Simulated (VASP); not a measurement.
# CsLuS2 (R-3m) in VASP: single point with PBEsol

Aim: the single point of CsLuS2 with PBEsol.

Program: VASP 6.6.1. These are calculated values, not measurements. Logs are shortened: lines on timing, memory, paths and dates and some standing lists are left out, and cuts for length are marked.

## Step 1: The cell of the first run

The structure is trigonal, space group R-3m (No. 166). Conventional cell: a = 3.951 Å, b = 3.951 Å, c = 23.722 Å, α = 90.00°, β = 90.00°, γ = 120.00°. Within 4.6 Å of Cs (site symmetry -3m) lie 6 S at 3.40 Å and 6 Cs at 3.95 Å and 6 Lu at 4.56 Å. Lu (site symmetry -3m) has 6 S at 2.69 Å within 3.6 Å. S (site symmetry 3m) has 3 Lu at 2.69 Å and 3 Cs at 3.40 Å and 3 S at 3.66 Å within 3.7 Å.

## Step 2: Single point, PBEsol

INCAR reads:

```
SYSTEM = CsLuS2
PREC = Accurate
ENCUT = 600
EDIFF = 1E-6
ISMEAR = -1
SIGMA = 0.08
LREAL = .False.
LASPH = .True.
NELM = 120
ALGO = Normal
ISIF = 2
LWAVE = .False.
LCHARG = .True.
GGA = PS
LELF = .True.
LVHAR = .True.
NBANDS = 31
GGA_COMPAT = .False.
```

KPOINTS reads:

```
Automatic mesh
0
Gamma
  8 8 8
  0 0 0
```

POSCAR reads:

```
CsLuS2
1.0
    1.9756137027      1.1406211031      7.9073026940
   -1.9756137027      1.1406211031      7.9073026940
    0.0000000000     -2.2812422061      7.9073026940
Cs Lu S
1 1 2
Direct
    0.0000000000      0.0000000000      0.0000000000
    0.5000000000      0.5000000000      0.5000000000
    0.7730070364      0.7730070364      0.7730070364
    0.2269929636      0.2269929636      0.2269929636
```

Potentials or basis: VASP PAW PBE potentials, release 64 (Cs_sv, Lu, S).

Command:

```sh
$ cat potpaw_PBE.64/Cs_sv/POTCAR potpaw_PBE.64/Lu/POTCAR potpaw_PBE.64/S/POTCAR > POTCAR
$ mpirun -np 1 vasp_std > vasp.out
```

OUTCAR:

```text
SYSTEM = CsLuS2
   PREC = Accurate
   ENCUT = 600
   EDIFF = 1E-6
   ISMEAR = -1
   LREAL = .False.
   LASPH = .True.
   NELM = 120
   ISIF = 2
   GGA = PS

 ion  position               nearest neighbor table
   1  0.000  0.000  0.000-
   2  0.500  0.500  0.500-   4 2.69   3 2.69   4 2.69   4 2.69   3 2.69   3 2.69
   3  0.773  0.773  0.773-   2 2.69   2 2.69   2 2.69
   4  0.227  0.227  0.227-   2 2.69   2 2.69   2 2.69

  LATTYP: Found a trigonal (rhomboedric) cell.
 ALAT       =     8.2297935513
 COS(alpha) =     0.8847459558

  Lattice vectors:

 A1 = (   1.9756137027,   1.1406211031,   7.9073026940)
 A2 = (  -1.9756137027,   1.1406211031,   7.9073026940)
 A3 = (   0.0000000000,  -2.2812422061,   7.9073026940)

Analysis of symmetry for initial positions (statically):
=====================================================================
 Subroutine PRICEL returns:
 Original cell was already a primitive cell.

 Routine SETGRP: Setting up the symmetry group for a
 trigonal (rhombohedral) supercell.

 Subroutine GETGRP returns: Found 12 space group operations
 (whereof 12 operations were pure point group operations)
 out of a pool of 12 trial point group operations.

The static configuration has the point symmetry D_3d.

Analysis of symmetry for dynamics (positions and initial velocities):
=====================================================================
 Subroutine PRICEL returns:
 Original cell was already a primitive cell.

 Routine SETGRP: Setting up the symmetry group for a
 trigonal (rhombohedral) supercell.

 Subroutine GETGRP returns: Found 12 space group operations
 (whereof 12 operations were pure point group operations)
 out of a pool of 12 trial point group operations.

The dynamic configuration has the point symmetry D_3d.

 Subroutine INISYM returns: Found 12 space group operations
 (whereof 12 operations are pure point group operations),
 and found     1 'primitive' translations

----------------------------------------------------------------------------------------

                                     Primitive cell

  volume of cell :     106.9112

  direct lattice vectors                    reciprocal lattice vectors
     1.975613703  1.140621103  7.907302694     0.253085914  0.146119221  0.042155125
    -1.975613703  1.140621103  7.907302694    -0.253085914  0.146119221  0.042155125
     0.000000000 -2.281242206  7.907302694     0.000000000 -0.292238441  0.042155125

  length of vectors
     8.229793551  8.229793551  8.229793551     0.295263207  0.295263207  0.295263207

  position of ions in fractional coordinates (direct lattice)
     0.000000000  0.000000000  0.000000000
     0.500000000  0.500000000  0.500000000
     0.773007036  0.773007036  0.773007036
     0.226992964  0.226992964  0.226992964

  ion indices of the primitive-cell ions
   primitive index   ion index
                 1           1
                 2           2
                 3           3
                 4           4

----------------------------------------------------------------------------------------

 KPOINTS: Automatic mesh

Automatic generation of k-mesh.
 Grid dimensions read from file:
 generate k-points for:    8    8    8

 Generating k-lattice:

  Cartesian coordinates                     Fractional coordinates (reciprocal lattice)
     0.031635739  0.018264903  0.005269391     0.125000000  0.000000000  0.000000000
    -0.031635739  0.018264903  0.005269391     0.000000000  0.125000000  0.000000000
     0.000000000 -0.036529805  0.005269391     0.000000000  0.000000000  0.125000000

  Length of vectors
     0.036907901  0.036907901  0.036907901

  Shift w.r.t. Gamma in fractional coordinates (k-lattice)
     0.000000000  0.000000000  0.000000000

 Subroutine IBZKPT returns following result:
 ===========================================

 Found     65 irreducible k-points:

 Following reciprocal coordinates:
            Coordinates               Weight
  0.000000  0.000000  0.000000      1.000000
  0.125000 -0.000000  0.000000      6.000000
  0.250000 -0.000000  0.000000      6.000000
  0.375000 -0.000000 -0.000000      6.000000
  0.500000 -0.000000  0.000000      3.000000
  0.125000  0.125000  0.000000      6.000000
[... 16 lines left out ...]
  0.250000  0.125000  0.125000      6.000000
  0.375000  0.125000  0.125000      6.000000
 [... further k-points ...]
   k-points           NKPTS =     65   k-points in BZ     NKDIM =     65   number of bands    NBANDS=     31
   number of dos      NEDOS =    301   number of ions     NIONS =      4
   total plane-waves  NPLWV = 343000
   dimension x,y,z NGX =    70 NGY =   70 NGZ =   70
   dimension x,y,z NGXF=   140 NGYF=  140 NGZF=  140
   ions per type =               1   1   2
   NGX,Y,Z   is equivalent  to a cutoff of  14.14, 14.14, 14.14 a.u.
   NGXF,Y,Z  is equivalent  to a cutoff of  28.28, 28.28, 28.28 a.u.
 SYSTEM =  CsLuS2
   PREC   = accura    normal or accurate (medium, high low for compatibility)
   ISTART =      0    job   : 0-new  1-cont  2-samecut
   ICHARG =      2    charge: 1-file 2-atom 10-const
   ISPIN  =      1    spin polarized calculation?
   LNONCOLLINEAR =      F non collinear calculations
   LSORBIT =      F    spin-orbit coupling
   LASPH  =      T    aspherical Exc in radial PAW
   ENCUT  =  600.0 eV  44.10 Ry    6.64 a.u.  16.44 16.44 16.44*2*pi/ulx,y,z
   NELM   =    120;   NELMIN=  2; NELMDL= -5     # of ELM steps
   EDIFF  = 0.1E-05   stopping-criterion for ELM
   LREAL  =      F    real-space projection
   EDIFFG = 0.1E-04   stopping-criterion for IOM
   NSW    =      0    number of steps for IOM
   IBRION =     -1    ionic relax: 0-MD 1-quasi-New 2-CG
   NFREE  =      0    steps in history (QN), initial steepest desc. (CG)
   ISIF   =      2    stress and relaxation
   ISYM   =      2    0-nonsym 1-usesym 2-fastsym
   POTIM  = 0.5000    time-step for ionic-motion
   TEBEG  =    0.0;   TEEND  =   0.0 temperature during run
   PSTRESS=    0.0 pullay stress
   NELECT =      46.0000    total number of electrons
   NUPDOWN=      -1.0000    fix difference up-down
   EMIN   =  10.00;   EMAX   =-10.00  energy-range for DOS
   EFERMI =   0.00;   METHOD = LEGACY
   ISMEAR =    -1;   SIGMA  =   0.08  broadening in eV -4-tet -1-fermi 0-gaus
   EFERMI_NEDOS =   21; number of points for ismear=-14 and -15
   IALGO  =     38    algorithm
   IMIX   =      4    mixing-type and parameters
     AMIX     =   0.40;   BMIX     =  1.00
     AMIX_MAG =   1.60;   BMIX_MAG =  1.00
  volume/ion in A,a.u.               =      26.73       180.37
  Fermi-wavevector in a.u.,A,eV,Ry     =   1.235909  2.335529 20.782499  1.527471
  Thomas-Fermi vector in A             =   2.370539
   LORBIT       =      0    0 simple, 1 ext, 2 COOP (PROOUT), +10 PAW based schemes
   GGA     = PS    functional components
   LHFCALC =     F    Hartree Fock is set to
   AEXX    =    0.0000 exact exchange contribution
   IVDW    =     0    specifies the selected vdW correction
   LEPSILON=     F    determine dielectric tensor
   LRPA    =     F    only Hartree local field effects (RPA)
 non-spin polarized calculation
  energy-cutoff  :      600.00
  volume of cell :      106.91
 maximum number of plane-waves:      3594
 NGX is ok and might be reduce to    70
   NGX = 33   NGY = 33   NGZ = 33

 number of electron      45.9999999 magnetization

 Free energy of the ion-electron system (eV)
  ---------------------------------------------------
  ext. energy  EPLUGINS =         0.00000000
  ---------------------------------------------------
  free energy    TOTEN  =       -21.99072946 eV

  energy without entropy =      -21.99072850  energy(sigma->0) =      -21.99072898

 E-fermi :   3.3751     XC(G=0):  -9.7399

 val. band max:        2.4320015299   @ k =   0.0000   0.0000   0.0000
 cond. band min:       4.2553971817   @ k =   0.5000   0.5000   0.0000
 fundamental gap:      1.8233956517
 Fermi energy:         3.3751325502

 k-point     1 :       0.0000    0.0000    0.0000
  band No.  band energies     occupation
      1     -52.4844      2.00000
      2     -23.2295      2.00000
      3     -23.1116      2.00000
      4     -23.1116      2.00000
      5     -18.8361      2.00000
      6      -9.3548      2.00000
[... 23 lines left out ...]
     30       7.8532      0.00000
     31       8.2577      0.00000

 k-point     2 :       0.1250   -0.0000    0.0000
  band No.  band energies     occupation
      1     -52.4839      2.00000
      2     -23.2253      2.00000
      3     -23.1317      2.00000
      4     -23.1159      2.00000
      5     -18.8028      2.00000
      6      -9.2497      2.00000
[... 23 lines left out ...]
     30       8.1529      0.00000
     31       8.9547      0.00000

 k-point     3 :       0.2500   -0.0000    0.0000
  band No.  band energies     occupation
      1     -52.4828      2.00000
      2     -23.2156      2.00000
      3     -23.1795      2.00000
      4     -23.1264      2.00000
      5     -18.7206      2.00000
      6      -8.9844      2.00000
[... 23 lines left out ...]
     30       8.4899      0.00000
     31       8.7676      0.00000

 k-point     4 :       0.3750   -0.0000   -0.0000
  band No.  band energies     occupation
      1     -52.4817      2.00000
      2     -23.2283      2.00000
      3     -23.2041      2.00000
      4     -23.1368      2.00000
      5     -18.6356      2.00000
      6      -8.7684      2.00000
[... 23 lines left out ...]
     30       9.1535      0.00000
     31       9.6903      0.00000

 k-point     5 :       0.5000   -0.0000    0.0000
  band No.  band energies     occupation
      1     -52.4812      2.00000
      2     -23.2473      2.00000
      3     -23.2003      2.00000
      4     -23.1411      2.00000
      5     -18.5995      2.00000
      6      -8.7453      2.00000
[... 23 lines left out ...]
     30       9.5246      0.00000
     31       9.5572      0.00000
[... 542 lines left out ...]
     30       8.7971      0.00000
     31       8.8647      0.00000

 k-point    22 :       0.1250    0.1250    0.1250
  band No.  band energies     occupation
      1     -52.4844      2.00000
      2     -23.2295      2.00000
      3     -23.1116      2.00000
      4     -23.1116      2.00000
      5     -18.8360      2.00000
      6      -9.3885      2.00000
[... 23 lines left out ...]
     30       7.7494      0.00000
     31       8.4903      0.00000

 k-point    23 :       0.2500    0.1250    0.1250
  band No.  band energies     occupation
      1     -52.4839      2.00000
      2     -23.2253      2.00000
      3     -23.1317      2.00000
      4     -23.1159      2.00000
      5     -18.8027      2.00000
      6      -9.2937      2.00000
[... 23 lines left out ...]
     30       8.3141      0.00000
     31       8.7938      0.00000

 k-point    24 :       0.3750    0.1250    0.1250
  band No.  band energies     occupation
      1     -52.4828      2.00000
      2     -23.2156      2.00000
      3     -23.1795      2.00000
      4     -23.1264      2.00000
      5     -18.7205      2.00000
      6      -9.0070      2.00000
[... 23 lines left out ...]
     30       8.3005      0.00000
     31       8.5190      0.00000

 [... further k-points ...]
[... 5 lines left out ...]
  --------------------------------------------------------------------------------------
  -------------------------------------------------------------------------------------
  Total        0.1784361      0.1784361      0.1651804      0.0000000      0.0000000      0.0000000
  in kB        2.6740550      2.6740550      2.4754034      0.0000000      0.0000000      0.0000000
  external PRESSURE =       2.6078378 kB  Pullay stress =       0.0000000 kB

 VOLUME and BASIS-vectors are now :
 -----------------------------------------------------------------------------
  energy-cutoff  :      600.00
  volume of cell :      106.91
      direct lattice vectors                 reciprocal lattice vectors
     1.975613703  1.140621103  7.907302694     0.253085914  0.146119221  0.042155125
    -1.975613703  1.140621103  7.907302694    -0.253085914  0.146119221  0.042155125
     0.000000000 -2.281242206  7.907302694     0.000000000 -0.292238441  0.042155125

 POSITION                                       TOTAL-FORCE (eV/Angst)
 -----------------------------------------------------------------------------------
      0.00000      0.00000      0.00000        -0.000000     -0.000000      0.000000
      0.00000      0.00000     11.86095         0.000000     -0.000000      0.000000
      0.00000      0.00000     18.33720        -0.000000     -0.000000     -0.019282
      0.00000      0.00000      5.38471        -0.000000      0.000000      0.019282
 -----------------------------------------------------------------------------------
    total drift:                               -0.000000     -0.000000     -0.000000

  FREE ENERGIE OF THE ION-ELECTRON SYSTEM (eV)
  ---------------------------------------------------
  free  energy   TOTEN  =       -21.9907294552 eV

  energy  without entropy=      -21.9907285049  energy(sigma->0) =      -21.99072898
```

It took 16 min on 1 thread of Intel Xeon 8481C, shared host; peak memory 0.89 GiB.

Results:

```yaml
Free_energy: -21.9907 eV
Pressure: 0.3 GPa
Largest_force: 0.019 eV/Å
Band_gap_on_the_k_mesh: 1.82 eV (least direct gap 2.54 eV)
```

Forces in eV/Å, atoms in the order of the input:
```
Cs   0.000  0.000  0.000
Lu   0.000  0.000  0.000
S    0.000  0.000 -0.019
S    0.000  0.000  0.019
```

Levels at points of the mesh, in eV from the valence-band top:
```
           k point  band 19  band 20  band 21  band 22  band 23  band 24  band 25  band 26  band 27  band 28
(0.00, 0.00, 0.00)    -1.80    -1.80    -0.11     0.00     0.00     2.73     3.61     3.63     3.63     5.25
(0.50, 0.00, 0.00)    -2.61    -1.50    -1.33    -1.30    -0.98     2.58     2.99     5.03     5.26     5.70
(0.50, 0.50, 0.00)    -2.11    -1.93    -1.63    -0.82    -0.72     1.82     4.04     5.06     5.55     5.92
(0.50, 0.50, 0.50)    -1.76    -1.76    -0.95    -0.10    -0.10     3.13     3.68     3.72     3.72     5.30
```

Caveat: the PAW data sets were made with another functional, which shifts forces and pressure a little; spin-orbit coupling is left out, which moves the levels of the heavy elements. A k mesh can miss the band edges.
